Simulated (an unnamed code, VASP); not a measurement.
# ScBi: VASP beside the unnamed code, part 2 of 2

One calculation is typed for both programs; each brings its own data sets. How far apart do they land? The cell is taken from a series of runs on this material, whose earlier steps may have relaxed, scaled, displaced or heated it; both programs get it as it stands.

VASP 6.6.1 and the unnamed code.

So far: Set-up; VASP: zone-centre phonons, PBEsol.

### 3. The unnamed code: zone-centre phonons, PBEsol

Level of this step: the unnamed code beside VASP: Kohn-Sham DFT, plane waves, PBEsol (unnamed code).

The unnamed code runs on its PAW soft_1 files.

The same cell, functional, mesh and smearing now go to the unnamed code, which takes its cutoff from its data sets.

The input, input.yaml:

```yaml
crystal:
  lattice:
    - [0.0, 2.9998135477, 2.9998135477]
    - [2.9998135477, 0.0, 2.9998135477]
    - [2.9998135477, 2.9998135477, 0.0]
  atoms:
    - { symbol: Sc, position: [0.5, 0.5, 0.5] }
    - { symbol: Bi, position: [0.0, 0.0, 0.0] }
kpoints:
  mp_grid: { grid: [12, 12, 12] }
hamiltonian:
  xc: pbesol
  pseudopotentials: { kind: paw, paw: { folder: soft_1 }, xc_functional: pbe }
scf:
  occupations: { method: methfessel_paxton, width: 0.2 }
output:
  eigenvalues: true
phonons:
  method: dfpt
  qmesh: [4, 4, 4]
  temperatures: { t_max: 1000, t_step: 50 }
  qpath:
    path:
      - [[0.0, 0.0, 0.0], [0.5, 0.0, 0.5], [0.625, 0.25, 0.625]]
      - [[0.375, 0.375, 0.75], [0.0, 0.0, 0.0], [0.5, 0.5, 0.5], [0.5, 0.25, 0.75], [0.5, 0.0, 0.5]]
    npoints: 10
```

Launch:

```
> dft run input.yaml --threads 4 --pin off --max-ram 10240MiB --backend cpu --events-out ev --progress --plain --runs-dir out
```

Numbers of over 12 decimals in the logs are rounded to 6 here.

The log of the run:

```text
Engine: dft, aarch64-unknown-linux-gnu
Pseudopotentials: kind: paw
Pseudopotential: Sc, paw, valence charge 11, recommended cutoff 420 eV (normal), soft_1/Sc.paw
Pseudopotential: Bi, paw, valence charge 15, recommended cutoff 420 eV (normal), soft_1/Bi.paw
Functional definition: PBEsol
  exchange = pbesol_x
  correlation = pbesol_c
Crystal: 2 atoms, lattice volume = 53.990 Å³
Basis set: ecut = 420 eV, 1067 PW (Γ), exchange–correlation on 60×60×60 points (8 copies of the dense FFT grid, shifted against one another)
Bands: 17, of which v1, the nominal top of the filled ones, is band 13 counted from 1 (12 counted from 0)
Symmetry: 48 space group operations
k-points: 72 of 1728
Non-local potential: Sc, projectors of the file, l = 0: 3, l = 1: 2, l = 2: 3, l = 3: 1
Non-local potential: Bi, projectors of the file, l = 0: 2, l = 1: 2, l = 2: 2, l = 3: 1
PAW form: soft (Blöchl's): semilocal exchange-correlation on the pseudo side does not see the compensation charge
PAW frozen core: Sc, regenerated for the run's functional, and the local potential with it (the file was generated under x = pbe(κ = 0.804, μ = 0.219515), c = pbe(β = 0.066725))
PAW frozen core: Bi, regenerated for the run's functional, and the local potential with it (the file was generated under x = pbe(κ = 0.804, μ = 0.219515), c = pbe(β = 0.066725))
PAW one-centre angular grid: Sc, 590 points (default); XC on 64 Gauss nodes
PAW one-centre angular grid: Bi, 590 points (default); XC on 64 Gauss nodes
Initial density: superposition of atomic densities (chi_scale 0.1, normalization cell, long waves kept (reshape's long-wave potential 0.00 eV rms))
Initial wavefunctions: pseudopotential atomic-orbital guess
Functional: x = pbesol(κ = 0.804, μ = 0.123457), c = pbesol(β = 0.046)
SCF iter   1: F=—  HF=-14357.510883 eV  |F-HF|=—  |Δ(HF+E_count)|=         —  Δρ=3.53e-2  dr2=9.72e-1  ethr=3.10e-3  ⟨swp⟩=5.1  Hψ=5146  notcnv=0
preconditioner: auto → Kerker (q_TF=auto, 2.415 Å⁻¹)  [metal: Δε(μ)=0.063 eV  Ē_g=14.750 eV  σ=0.200 eV  W_gap=0.26  n_scr=14 (ndim 8)  ℏωp=21.4 eV  f_vac=0.000  D(μ)=0.54/eV (n_scr^D=0)]
SCF iter   2: F=—  HF=-14357.294680 eV  |F-HF|=—  |Δ(HF+E_count)|=   2.16e-1  S|Δr|=    0.00e0  Δρ=1.48e-2  dr2=9.24e-2  ethr=3.10e-3  ⟨swp⟩=2.3  Hψ=2312  notcnv=0
SCF iter   3: F=—  HF=-14357.294449 eV  |F-HF|=—  |Δ(HF+E_count)|=   2.31e-4  S|Δr|=    0.00e0  Δρ=6.93e-3  dr2=1.70e-2  ethr=3.56e-4  ⟨swp⟩=3.0  Hψ=2149  notcnv=0
SCF iter   4: F=—  HF=-14357.297587 eV  |F-HF|=—  |Δ(HF+E_count)|=   3.14e-3  S|Δr|=    0.00e0  Δρ=1.31e-3  dr2=8.36e-4  ethr=6.55e-5  ⟨swp⟩=3.0  Hψ=1877  notcnv=0
SCF iter   5: F=—  HF=-14357.297771 eV  |F-HF|=—  |Δ(HF+E_count)|=   1.84e-4  S|Δr|=    0.00e0  Δρ=3.00e-4  dr2=7.16e-5  ethr=3.21e-6  ⟨swp⟩=1.9  Hψ=1328  notcnv=0
SCF iter   6: F=—  HF=-14357.297766 eV  |F-HF|=—  |Δ(HF+E_count)|=   4.76e-6  S|Δr|=    0.00e0  Δρ=7.84e-5  dr2=4.95e-6  ethr=2.75e-7  ⟨swp⟩=2.6  Hψ=1877  notcnv=0
SCF iter   7: F=—  HF=-14357.297766 eV  |F-HF|=—  |Δ(HF+E_count)|=   1.22e-7  S|Δr|=    0.00e0  Δρ=2.46e-5  dr2=3.14e-7  ethr=1.91e-8  ⟨swp⟩=2.0  Hψ=1439  notcnv=0
SCF iter   8: F=—  HF=-14357.297766 eV  |F-HF|=—  |Δ(HF+E_count)|=   2.95e-8  S|Δr|=    0.00e0  Δρ=3.28e-6  dr2=9.06e-9  ethr=1.21e-9  ⟨swp⟩=2.0  Hψ=2096  notcnv=0
SCF iter   9: F=—  HF=-14357.297766 eV  |F-HF|=—  |Δ(HF+E_count)|=  6.57e-10  S|Δr|=    0.00e0  Δρ=6.04e-7  dr2=3.32e-10  ethr=3.49e-11  ⟨swp⟩=2.0  Hψ=1494  notcnv=0
SCF iter  10: F=-14357.297766 eV  HF=-14357.297766 eV  |F-HF|=0.00e0  |Δ(HF+E_count)|=  2.73e-11  S|Δr|=    0.00e0  Δρ=5.45e-8  dr2=9.75e-13  ethr=1.00e-12  ⟨swp⟩=4.1  Hψ=5361  notcnv=0
the search or the solves at the SCF's close seem to have found levels that the self-consistency loop had missed (the run counts 3). By its estimate they hold under 1e-12 electrons; where the run keeps them, the occupations were computed again with them
SCF 1 converged in 10 iterations: F = -14357.297766 eV  dr2 = 9.75e-13
  greatest PAW one-centre occupation: 0.998 electrons in one spin orbital (limit 2), on the Sc atom at site 0 (counted from 0), in its partial waves of l = 0
Initial density: read from a saved state, or passed on in memory by an earlier SCF of this step, an earlier step, the calling program or the single point that the run made first
iter 1 solved again at ethr=1.06e-7 eV; its pass at ethr=3.10e-3 eV (dr2=2.76e-5 eV) is discarded
SCF iter   1: F=—  HF=-14357.297756 eV  |F-HF|=—  |Δ(HF+E_count)|=         —  Δρ=9.38e-7  dr2=2.89e-10  ethr=1.06e-7  ⟨swp⟩=3.0  Hψ=8728  notcnv=0
eigensolver tolerance schedule: the retry pair's looser diagonalisation over-reported the residual by 95416.77 of it (diagonalisation noise at an unbounded share of the residual, at the tolerance the schedule requests for it); recorded, not acted on — ethr = c·dr2/N_el stays at c = 1.0e-1
preconditioner: auto → Kerker (q_TF=auto, 2.415 Å⁻¹)  [metal: Δε(μ)=0.062 eV  Ē_g=6.019 eV  σ=0.200 eV  W_gap=0.25  n_scr=14 (ndim 8)  ℏωp=14.3 eV  f_vac=0.000  D(μ)=0.38/eV (n_scr^D=0)]
SCF iter   2: F=—  HF=-14357.297766 eV  |F-HF|=—  |Δ(HF+E_count)|=   9.60e-6  S|Δr|=    0.00e0  Δρ=6.10e-7  dr2=1.66e-10  ethr=1.11e-12  ⟨swp⟩=3.0  Hψ=3025  notcnv=0
[...]
NSCF: frozen V_eff on 72 k-points
NSCF: frozen V_eff on 163 k-points
DFPT response loops at q = (0, 0, 0) (fractional): preconditioner auto → Kerker (q_TF=auto, 2.415 Å⁻¹) (partly filled bands, converged f_vac=0.000); β = 1.00, the filter's whole step (`scf.mixing.beta` (0.50) is not read by the response loops under this deck's `scf.mixing.preconditioner`; to damp them name `kerker` or `kerker_dos`, under which they read `scf.mixing.beta`, and type it under 1.00, their step now; both keys bind the ground state too); Broyden in place of MSR1
NSCF: frozen V_eff on 1872 k-points
DFPT response loops at q = (0, 0, 0.25) (fractional): mixed as the last ones told, above
NSCF: frozen V_eff on 952 k-points
DFPT response loops at q = (0, 0, -0.5) (fractional): mixed as the last ones told, above
NSCF: frozen V_eff on 1020 k-points
DFPT response loops at q = (0, 0.25, 0.25) (fractional): mixed as the last ones told, above
NSCF: frozen V_eff on 3456 k-points
DFPT response loops at q = (0, 0.25, -0.5) (fractional): mixed as the last ones told, above
NSCF: frozen V_eff on 1872 k-points
DFPT response loops at q = (0, 0.25, -0.25) (fractional): mixed as the last ones told, above
NSCF: frozen V_eff on 560 k-points
DFPT response loops at q = (0, -0.5, -0.5) (fractional): mixed as the last ones told, above
NSCF: frozen V_eff on 1020 k-points
DFPT response loops at q = (0.25, -0.5, -0.25) (fractional): mixed as the last ones told, above
SCF converged after 10 iterations
Stability not checked: this state was not tested for a lower state beside it, because cold or Methfessel-Paxton smearing, or corrected tetrahedra, fill the levels in a way that the test cannot read (fill_not_monotonic; see scf.lower_state_search)
Free energy (F): -14357.297766 eV
Harris-Foulkes:  -14357.297766 eV  (|F-HF|=0.00e0)
Internal energy: -14357.298228 eV  (E = F + TS)
E sigma→0 (E₀):  -14357.297882 eV
Entropy (-TS):   0.000462 eV (0.231 meV/atom)
Fermi energy:    10.756071 eV
Step filling:    the computed levels leave a gap of 0.0371 eV = 0.2 smearing widths at the electron count; against every level under it full and every level over it empty, smearing changes F+E_penalty+E_count by +0.055 meV and its σ→0 estimate by -0.061 meV
--- Per-component energies (eV) ---
  E_band       = -247.167383
  E_kinetic    = 464.875392
  E_local      = -2095.514471  (includes V_loc(G=0)·N_el)
  E_nonlocal   = 553.423891
  E_hartree    = 769.252520
  E_xc         = -234.846660
  E_vxc        = -235.507339  (∫ρ·V_xc dr)
  E_paw        = -11479.451371  (= ΣΔE_a)
  E_vpaw       = -472.950131  (= ΣTr[D̂ρ^β])
  E_aug_tail   = 0.000254  (compensation charges beyond the density's cutoff)
  E_ewald      = -2335.256603
  E_core_change = 0.218820  (= ΣΔE_core)
  E_smearing   = 0.000462  (= −TS)
  E_closure    = 0.000000  (closes the sum)
  Σ components = -14357.297766   (vs F -14357.297766, Δ=0.00e0)
--- Band table (eV; the first three rows and the last of 72) ---
  k-point 0: bands = [... 9 lower, -0.9404, 11.4558, 11.4558, 11.4558, 11.8595, 11.8595, 12.0178, 12.0178]
  k-point 1: bands = [... 9 lower, -0.8746, 10.7453, 11.0913, 11.0913, 11.5895, 11.5895, 11.9563, 12.7583]
  k-point 2: bands = [... 9 lower, -0.6849, 9.4513, 10.4340, 10.4340, 11.7031, 11.7031, 11.9635, 13.6020]
  k-point 71: bands = [... 9 lower, 0.4897, 7.8779, 7.8779, 8.4350, 12.3110, 12.3110, 12.6121, 12.7207]
--- Phonons (Γ-DFPT): 2 representative perturbations + reference (Σ response iterations 6) ---
  ASR residual: 4.439e-5 → 0.000e0 eV/Å²; symmetrization residual: 1.557e-6 eV/Å²
  ASR residual per site (eV/Å²): 4.59e-6 4.44e-5
  Γ frequencies (cm⁻¹): 0.00 0.00 0.00 183.59 183.59 183.59
--- Phonons (arbitrary-q DFPT): 8 irreducible q on the 4×4×4 mesh ---
  q = [0.0000, 0.0000, 0.0000] (star 1, of the zone-centre solve; hermiticity 6.79e-7, symmetrization 1.52e-12): -0.00 -0.00 0.00 183.59 183.59 183.59
  q = [0.0000, 0.0000, 0.2500] (star 8, 2 solved perturbations on 936 of 1728 k-point pairs; hermiticity 5.78e-7, symmetrization 1.12e-12): 53.85 53.85 71.91 167.31 167.31 199.61
  q = [0.0000, 0.0000, -0.5000] (star 4, 2 solved perturbations on 476 of 1728 k-point pairs; hermiticity 1.68e-13, symmetrization 1.67e-12): 85.52 85.52 101.29 147.94 147.94 215.20
  q = [0.0000, 0.2500, 0.2500] (star 6, 4 solved perturbations in 1608 linear systems a pass and spin channel, the states on 510 of 1728 k-point pairs; hermiticity 2.16e-6, symmetrization 2.82e-13): 36.31 36.31 90.72 165.68 184.13 184.13
  q = [0.0000, 0.2500, -0.5000] (star 24, 4 solved perturbations in 5328 linear systems a pass and spin channel, the states on 1728 of 1728 k-point pairs; hermiticity 3.42e-6, symmetrization 5.34e-13): 67.67 74.39 75.43 165.13 169.78 197.13
  q = [0.0000, 0.2500, -0.2500] (star 12, 4 solved perturbations in 2892 linear systems a pass and spin channel, the states on 936 of 1728 k-point pairs; hermiticity 1.77e-7, symmetrization 1.13e-12): 45.50 85.61 96.99 148.36 184.78 193.45
  q = [0.0000, -0.5000, -0.5000] (star 3, 4 solved perturbations in 886 linear systems a pass and spin channel, the states on 280 of 1728 k-point pairs; hermiticity 1.26e-6, symmetrization 4.92e-13): 46.64 49.26 49.26 175.49 175.49 181.15
  q = [0.2500, -0.5000, -0.2500] (star 6, 4 solved perturbations in 1544 linear systems a pass and spin channel, the states on 510 of 1728 k-point pairs; hermiticity 1.32e-6, symmetrization 1.00e-12): 50.65 50.65 93.62 177.07 182.47 182.47
  sum rule: each row above includes the acoustic sum rule's correction from the zone centre's row sums; it moved no ω² by more than (0.24 cm⁻¹)²
  mesh force constants: q→R imaginary residual 5.10e-18; ASR residual 4.439e-5 → 0.000e0 eV/Å²; symmetrization residual 3.553e-15 eV/Å²
  interpolated dispersion: 62 rows × 6 modes
  density of states and harmonic sums: on the 20×20×20 q-mesh, interpolated from the force constants of a 4×4×4 supercell (no non-analytic term)
  largest difference from the sums on the solved wave vectors: F 1.41e-2 eV, S 1.81e-5 and C_V 4.01e-6 eV/K
  zero-point energy: 0.045652 eV/cell   skipped modes (ω ≤ 0): 3   left out of the sums: 6.25e-5 of the cell's modes: C_V's classical limit lies that fraction below 3 k_B per atom; for a crystal, a wire or a layer, F and S can be off by more, and a phonons.interpolated_qmesh denser along its periods is the remedy for the sampling
```

Elapsed: 5.9 min, on 4 threads of Arm Neoverse V1, shared host; peak memory 3.7 GiB.

### 4. Comparison

Known differences besides the potentials themselves: VASP's run holds the zone centre alone; the cutoff is 420 eV in the unnamed code and 500 eV in VASP; the unnamed code makes its cores anew for this functional, VASP keeps those of its PBE data sets. Total energies have different zeros and are not compared.

Compared:

```tsv
quantity	unnamed code	VASP	difference
optical mode 1 to 3 (cm⁻¹)	183.6	184.0	-0.24 %
```

Modes are paired by rising frequency, not by their patterns, so a pair may set unlike modes beside each other; they are those without the splitting of longitudinal modes.

### 5. Results

```
r.m.s. difference of the optical zone-centre modes, each program's sorted by frequency (zone-centre phonons, PBEsol) : 0.44 cm⁻¹
```

What this shows: The r.m.s. difference of the optical zone-centre modes, each program's sorted by frequency is 0.44 cm⁻¹ (zone-centre phonons, PBEsol). Such differences can come from data sets, numerical settings and the points named under the comparisons, not from the functional's error against experiment.

[Lines on the potential files, build, host, timing and source positions are cut from VASP's logs without a mark.]

[Logs are printed without paths, hosts, clocks, repeated set-up lines and the standing remarks that a program may print on its own settings, such as how far it seeks lower states.]

[Hosts, paths, dates, database ids (printed as entryN), source tags and the programs' standing remarks are cut or masked in the printed files.]

[VASP runs that did not converge can be left out without a line of their own.]
